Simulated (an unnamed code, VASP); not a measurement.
**Cross-check of Te2Pt between VASP and the unnamed code**

Aim: how closely do two programs agree when they are given the same cell, functional and k mesh? Of the first pair: The structure shown is the start of the unnamed-code relaxation below; VASP solves that cell, so the two are compared at the walk's first step.

Calculated with the unnamed code; plane waves, with VASP 6.6.1 beside it; PBE.

## 1. The structure

The cell holds 3 atoms: 1 Pt and 2 Te. Cell: a = 4.010 Å, b = 4.010 Å, c = 29.001 Å, α = 90.0°, β = 90.0°, γ = 120.0°. It derives from Te2Pt. As first built, before any earlier steps moved the atoms or strained the cell (in the runner's words): one layer cut from layered Te2Pt (space group P-3m1). Vacuum lies along c. The height across the vacuum is the one that the program set for its solve, not the one typed.

Structure file:

```cif
data_structure
_symmetry_space_group_name_H-M 'P 1'
_symmetry_Int_Tables_number 1
_cell_length_a 4.0100
_cell_length_b 4.0100
_cell_length_c 29.0010
_cell_angle_alpha 90.000
_cell_angle_beta 90.000
_cell_angle_gamma 120.000
_cell_volume 403.86
loop_
_atom_site_label
_atom_site_type_symbol
_atom_site_fract_x
_atom_site_fract_y
_atom_site_fract_z
_atom_site_occupancy
Pt1 Pt 0.33333 0.66667 0.32069 1
Te2 Te 0.00000 0.00000 0.36552 1
Te3 Te 0.66667 0.33333 0.27585 1
```

## 2. The unnamed code: relaxation, PBE

The unnamed code runs on its default PAW (the set named soft_2) files.

The two programs are compared at the cell with which this relaxation starts, whose forces are those of its first step.

Input file input.yaml:

```yaml
crystal:
  lattice:
    - [4.01, 0.0, 0.0]
    - [-2.005, 3.47276187, 0.0]
    - [0.0, 0.0, 18.6005]
  atoms:
    - { symbol: Pt, position: [0.33333333, 0.66666667, 0.5] }
    - { symbol: Te, position: [0.0, 0.0, 0.56990403] }
    - { symbol: Te, position: [0.66666667, 0.33333333, 0.43009597] }
  periodic: [true, true, false]
kpoints:
  mp_grid: { grid: [8, 8, 1] }
scf:
  occupations: { method: fermi_dirac, width: 0.05 }
hamiltonian:
  xc: pbe
  pseudopotentials: { kind: paw }
output:
  forces: true
  stress: true
relax:
  f_tol: 0.02
  max_steps: 50
  cell: {}
```

Command:

```sh
dft run input.yaml --threads 4 --pin off --max-ram 8192MiB --backend cpu --events-out ev --progress --plain --runs-dir out
```

Numbers of over 12 decimals in the logs are rounded to 6 here.

Log:

```text
Warning: crystal.periodic: the lattice vector that does not repeat stood 0.000° off the slab's normal, 18.601 Å along it as the deck builds it. The run solves the slab on a vector along the normal, 29.001 Å long, with every atom where it was (on the deck's vector they left 16.00 Å outside them, and the widest stretch free of ions among them is 1.30 Å). A fractional position that the run reports is one of the run's ce [...]
crystal.periodic: the lattice vector that does not repeat stood 0.000° off the slab's normal, 18.601 Å along it as the deck builds it. The run solves the slab on a vector along the normal, 29.001 Å long, with every atom where it was (on the deck's vector they left 16.00 Å outside them, and the widest stretch free of ions among them is 1.30 Å). A fractional position that the run reports is one of the run's cell, which [...]
Engine: dft, x86_64-unknown-linux-gnu
Pseudopotentials: kind: paw
Pseudopotential: Pt, paw, valence charge 18, recommended cutoff 420 eV (normal), Pt.paw
Pseudopotential: Te, paw, valence charge 16, recommended cutoff 420 eV (normal), Te.paw
Functional definition: PBE
  parameter kappa = 0.804
  parameter beta = 0.066725
  exchange = pbe_x(kappa = kappa, mu = beta*pi^2/3)
  correlation = pbe_c(beta = beta)
Crystal: 3 atoms, lattice volume = 403.861 Å³
Basis set: ecut = 420 eV, 7909 PW (Γ), exchange–correlation on 54×54×400 points (8 copies of the dense FFT grid, shifted against one another)
Bands: 30, of which v1, the nominal top of the filled ones, is band 25 counted from 1 (24 counted from 0)
Symmetry: 12 space group operations
Space group: P-3m1 (ITA 164), of the structure as read, at distance tolerance 7.4e-5 Å
k-points: 10 of 64
Non-local potential: Pt, projectors of the file, l = 0: 3, l = 1: 2, l = 2: 2, l = 3: 1
Non-local potential: Te, projectors of the file, l = 0: 2, l = 1: 2, l = 2: 2, l = 3: 2
PAW form: soft (Blöchl's): semilocal exchange-correlation on the pseudo side does not see the compensation charge
PAW one-centre angular grid: Pt, 590 points (default); XC on 64 Gauss nodes
PAW one-centre angular grid: Te, 590 points (default); XC on 64 Gauss nodes
Initial density: superposition of atomic densities (neutral atoms: chi_scale 0, normalization atom), corrected by the library's trained network
Initial wavefunctions: pseudopotential atomic-orbital guess
Functional: x = pbe(κ = 0.804, μ = 0.219515), c = pbe(β = 0.066725)
SCF iter   1: F=—  HF=-26483.918593 eV  |F-HF|=—  |Δ(HF+E_count)|=         —  Δρ=1.41e-3  dr2=9.21e-3  ethr=1.77e-3  ⟨swp⟩=16.1  Hψ=2203  notcnv=0
preconditioner: auto → Resta (q_TF=auto, 1.926 Å⁻¹)  ε∞=2.0  [insulator: Δε(μ)=0.871 eV  Ē_g=8.581 eV  σ=0.050 eV  W_gap=1.00  n_scr=58 (ndim 8)  ℏωp=8.7 eV  f_vac=0.772  D(μ)=0.00/eV (n_scr^D=0)  ε∞_Penn≈2.0  vacuum switching on, ρ_ref=5.3e-3 e/Å³]
[...]
SCF iter   4: F=—  HF=-26483.906087 eV  |F-HF|=—  |Δ(HF+E_count)|=   1.98e-3  Δρ=4.28e-4  dr2=7.08e-4  ethr=3.59e-5  ⟨swp⟩=2.9  Hψ=537  notcnv=0  defer=1
SCF iter   5: F=—  HF=-26483.906101 eV  |F-HF|=—  |Δ(HF+E_count)|=   1.41e-5  Δρ=1.09e-4  dr2=4.71e-5  ethr=1.42e-6  ⟨swp⟩=3.0  Hψ=511  notcnv=0  defer=1
SCF iter   6: F=—  HF=-26483.906079 eV  |F-HF|=—  |Δ(HF+E_count)|=   2.23e-5  Δρ=2.59e-5  dr2=3.41e-6  ethr=9.41e-8  ⟨swp⟩=3.2  Hψ=520  notcnv=0  defer=1
SCF iter   7: F=-26483.906080 eV  HF=-26483.906080 eV  |F-HF|=1.27e-7  |Δ(HF+E_count)|=   1.18e-6  Δρ=5.17e-6  dr2=1.04e-7  ethr=6.00e-10  ⟨swp⟩=5.7  Hψ=1647  notcnv=0
SCF 2 converged in 7 iterations: F = -26483.906080 eV  dr2 = 1.04e-7
relax step   2: F+E_penalty+E_count = -26483.90608006 eV  Δ(F+E_penalty+E_count) = +9.163e-3 eV  max|allowed force component| = 1.010e0 eV/Å  Δτ_max = 0.1949 Å  P = -2.431 N/m  Ω = 407.877 Å³  energy of the carried Pulay correction = -1.930e-4 eV  fix = [c, alpha, beta]  (7 SCF iters, dr2 threshold 3.00e-7 eV, rejected (line search))
[...]
relax step   3: F+E_penalty+E_count = -26484.01993850 eV  Δ(F+E_penalty+E_count) = -1.047e-1 eV  max|allowed force component| = 6.842e-2 eV/Å  Δτ_max = 0.0954 Å  P = -0.211 N/m  Ω = 406.912 Å³  energy of the carried Pulay correction = -1.468e-4 eV  fix = [c, alpha, beta]  reactions: c -0.000 N/m  (9 SCF iters, accepted)
[...]
relax step   4: F+E_penalty+E_count = -26484.02042487 eV  Δ(F+E_penalty+E_count) = -4.864e-4 eV  max|allowed force component| = 6.444e-3 eV/Å  Δτ_max = 0.0051 Å  P = -0.032 N/m  Ω = 406.589 Å³  energy of the carried Pulay correction = -1.313e-4 eV  fix = [c, alpha, beta]  reactions: c -0.000 N/m  (5 SCF iters, dr2 threshold 2.93e-7 eV, accepted)
[...]
relax step   5: F+E_penalty+E_count = -26484.02054678 eV  Δ(F+E_penalty+E_count) = -1.219e-4 eV  max|allowed force component| = 6.496e-3 eV/Å  Δτ_max = 0.0000 Å  P = -0.033 N/m  Ω = 406.589 Å³  fix = [c, alpha, beta]  reactions: c -0.000 N/m  stress off target by 3.32e-2 N/m on what of the cell is left free  SCF on the basis re-selected at this cell (its energy is not comparable with the rows above)  (7 SCF iters)
basis re-selected at this cell: Δ(F+E_penalty+E_count) = -1.219e-4 eV, ΔP = -0.001 N/m vs the last step (what re-selecting the basis moved, of the pressure what is left beyond the Pulay correction that the steps carried, after the strain that the cell walked since its last selection, with what the two solves' SCF thresholds leave and, on support functions, any second-order correction that the steps lacked; it is no m [...]
SCF converged after 7 iterations
Free energy (F): -26484.020547 eV
Harris-Foulkes:  -26484.020547 eV  (|F-HF|=1.43e-8)
Internal energy: -26484.020493 eV  (E = F + TS)
E sigma→0 (E₀):  -26484.020520 eV
Entropy (-TS):   -0.000054 eV (-0.018 meV/atom)
Fermi energy:    -4.412604 eV
--- Per-component energies (eV) ---
  E_band       = -1593.250179
  E_kinetic    = 998.393048
  E_local      = -98866.085852  (includes V_loc(G=0)·N_el)
  E_nonlocal   = -421.763796
  E_hartree    = 49128.210770
  E_xc         = -510.136245
  E_vxc        = -510.746963  (∫ρ·V_xc dr)
  E_paw        = -18779.163982  (= ΣΔE_a)
  E_vpaw       = -1049.468284  (= ΣTr[D̂ρ^β])
  E_aug_tail   = -0.000139  (compensation charges beyond the density's cutoff)
  E_ewald      = 41966.525703
  E_smearing   = -0.000054  (= −TS)
  E_closure    = 0.000000  (closes the sum)
  Σ components = -26484.020547   (vs F -26484.020547, Δ=0.00e0)
--- Forces (eV/Å), atoms counted from 1 ---
  atom   1  Pt    -0.00000000    -0.00000000     0.00000000
  atom   2  Te     0.00000000    -0.00000000    -0.00649558
  atom   3  Te    -0.00000000     0.00000000     0.00649558
  max |Σ_I F_I| component: 1.73e-18 eV/Å
--- 2D stress c σ (N/m, compression-positive) ---
       -0.033237      -0.000000       0.000000
       -0.000000      -0.033237       0.000000
        0.000000       0.000000      -0.000000
  P = ½ c Tr σ = -0.0332 N/m
--- Relaxed structure (4 steps of the walk, 3 accepted, 1 SCFs on fresh bases) ---
  F+E_penalty+E_count = -26484.02054678 eV   max|allowed force component| = 6.496e-3 eV/Å   (the final SCF, on the basis selected at the relaxed cell)
  cell:  # Å, volume = 406.5888 Å³
    - [4.023518, 0, 0]
    - [-2.011759, 3.484468, 0]
    - [0, 0, 29.00099964006]
  atoms:
    - { symbol: Pt, position: [0.333333, 0.666667, 0.320687] }
    - { symbol: Te, position: [4.809162003711655e-19, 9.618324007423307e-19, 0.368634] }
    - { symbol: Te, position: [0.666667, 0.333333, 0.272740] }
```

Wall time 10 s (4 threads of Intel Xeon 6975P-C (Granite Rapids), shared host); peak memory 0.78 GiB.

## 3. VASP: single point, PBE, start cell, pair 1

The same cell, functional, mesh and smearing now go to VASP, with its own data sets.

Lines of VASP's logs that name or quote its potential files are left out.

Input file INCAR:

```
SYSTEM = Te2Pt
PREC = Accurate
ENCUT = 400
EDIFF = 1E-06
NELM = 120
ISMEAR = -1
SIGMA = 0.05
LREAL = .FALSE.
ALGO = Normal
GGA = PE
NBANDS = 17
LASPH = .TRUE.
LORBIT = 11
LWAVE = .FALSE.
LCHARG = .FALSE.
ISIF = 2
LDIPOL = .TRUE.
IDIPOL = 3
DIPOL = 0.5 0.5 0.321
LVHAR = .TRUE.
GGA_COMPAT = .FALSE.
EFERMI = MIDGAP
NELMDL = -8
KPAR = 2
```

Input file POSCAR:

```
Te2Pt
1.0
    4.0100000000      0.0000000000      0.0000000000
   -2.0050000000      3.4727620000      0.0000000000
    0.0000000000      0.0000000000     29.0010000000
Pt Te
1 2
Direct
    0.3333333813      0.6666667627      0.3206872177
    0.0000000000      0.0000000000      0.3655218786
    0.6666666187      0.3333332373      0.2758525568
```

Input file KPOINTS:

```
Automatic mesh
0
Gamma
8 8 1
0 0 0
```

PAW data sets: Pt and Te (PBE family, release 64).

Command:

```sh
mpirun -np 2 vasp_std
```

Log:

```text
[banner, memory and clock lines left out]
running    2 mpi-ranks, on    1 nodes
 distrk:  each k-point on    1 cores,    2 groups
 distr:  one band on    1 cores,    1 groups

 POSCAR found type information on POSCAR PtTe
 POSCAR found :  2 types and       3 ions
 LDA part: xc-table for (Slater+PW92), standard interpolation
 POSCAR, INCAR and KPOINTS ok, starting setup
 FFT: planning ... GRIDC
 FFT: planning ... GRID_SOFT
 FFT: planning ... GRID
 WAVECAR not read
 entering main loop
       N       E                     dE             d eps       ncg     rms          rms(c)
DAV:   1     0.154038126663E+03    0.15404E+03   -0.56821E+03   340   0.722E+02
DAV:   2     0.412925747884E+01   -0.14991E+03   -0.14145E+03   529   0.138E+02
DAV:   3    -0.134952199909E+02   -0.17624E+02   -0.17461E+02   418   0.609E+01
DAV:   4    -0.138822015067E+02   -0.38698E+00   -0.38664E+00   501   0.104E+01
DAV:   5    -0.138867074717E+02   -0.45060E-02   -0.45059E-02   543   0.112E+00
DAV:   6    -0.138867977279E+02   -0.90256E-04   -0.90256E-04   523   0.991E-02
DAV:   7    -0.138868008325E+02   -0.31046E-05   -0.31048E-05   543   0.168E-02
DAV:   8    -0.138868009453E+02   -0.11279E-06   -0.11247E-06   428   0.222E-03    0.127E+01
DAV:   9    -0.135276105411E+02    0.35919E+00   -0.27489E+00   369   0.140E+01    0.823E+00
DAV:  10    -0.134559330174E+02    0.71678E-01   -0.10263E+00   378   0.904E+00    0.311E+00
DAV:  11    -0.133910854916E+02    0.64848E-01   -0.13324E-01   438   0.348E+00    0.714E-01
DAV:  12    -0.133880903033E+02    0.29952E-02   -0.43233E-02   437   0.157E+00    0.275E-01
DAV:  13    -0.133882082700E+02   -0.11797E-03   -0.19965E-03   453   0.311E-01    0.324E-01
DAV:  14    -0.133883622801E+02   -0.15401E-03   -0.12748E-04   460   0.805E-02    0.104E-01
[...]
DAV:  18    -0.133883026758E+02   -0.28230E-04   -0.52533E-06   337   0.966E-03    0.106E-02
DAV:  19    -0.133883202467E+02   -0.17571E-04   -0.39539E-06   349   0.120E-02    0.149E-02
DAV:  20    -0.133883258446E+02   -0.55979E-05   -0.12556E-06   324   0.543E-03    0.153E-02
DAV:  21    -0.133883307606E+02   -0.49160E-05   -0.24986E-07   344   0.287E-03    0.357E-03
DAV:  22    -0.133883337928E+02   -0.30322E-05   -0.92723E-08   332   0.132E-03    0.208E-03
DAV:  23    -0.133883354389E+02   -0.16460E-05   -0.85618E-08   358   0.222E-03    0.103E-03
DAV:  24    -0.133883370502E+02   -0.16113E-05   -0.57316E-08   342   0.125E-03    0.405E-04
DAV:  25    -0.133883379544E+02   -0.90422E-06   -0.18623E-08   359   0.450E-04
   1 F= -.13388338E+02 E0= -.13388316E+02  d E =-.442066E-04
```

(Continued in part 2 of 2.)

[Lines on the potential files, build, host, timing and source positions are cut from VASP's logs without a mark.]

[Logs are printed without paths, hosts, clocks, repeated set-up lines and the standing remarks that a program may print on its own settings, such as how far it seeks lower states.]

[Hosts, paths, dates, database ids (printed as entryN), source tags and the programs' standing remarks are cut or masked in the printed files.]

[VASP runs that did not converge can be left out without a line of their own.]
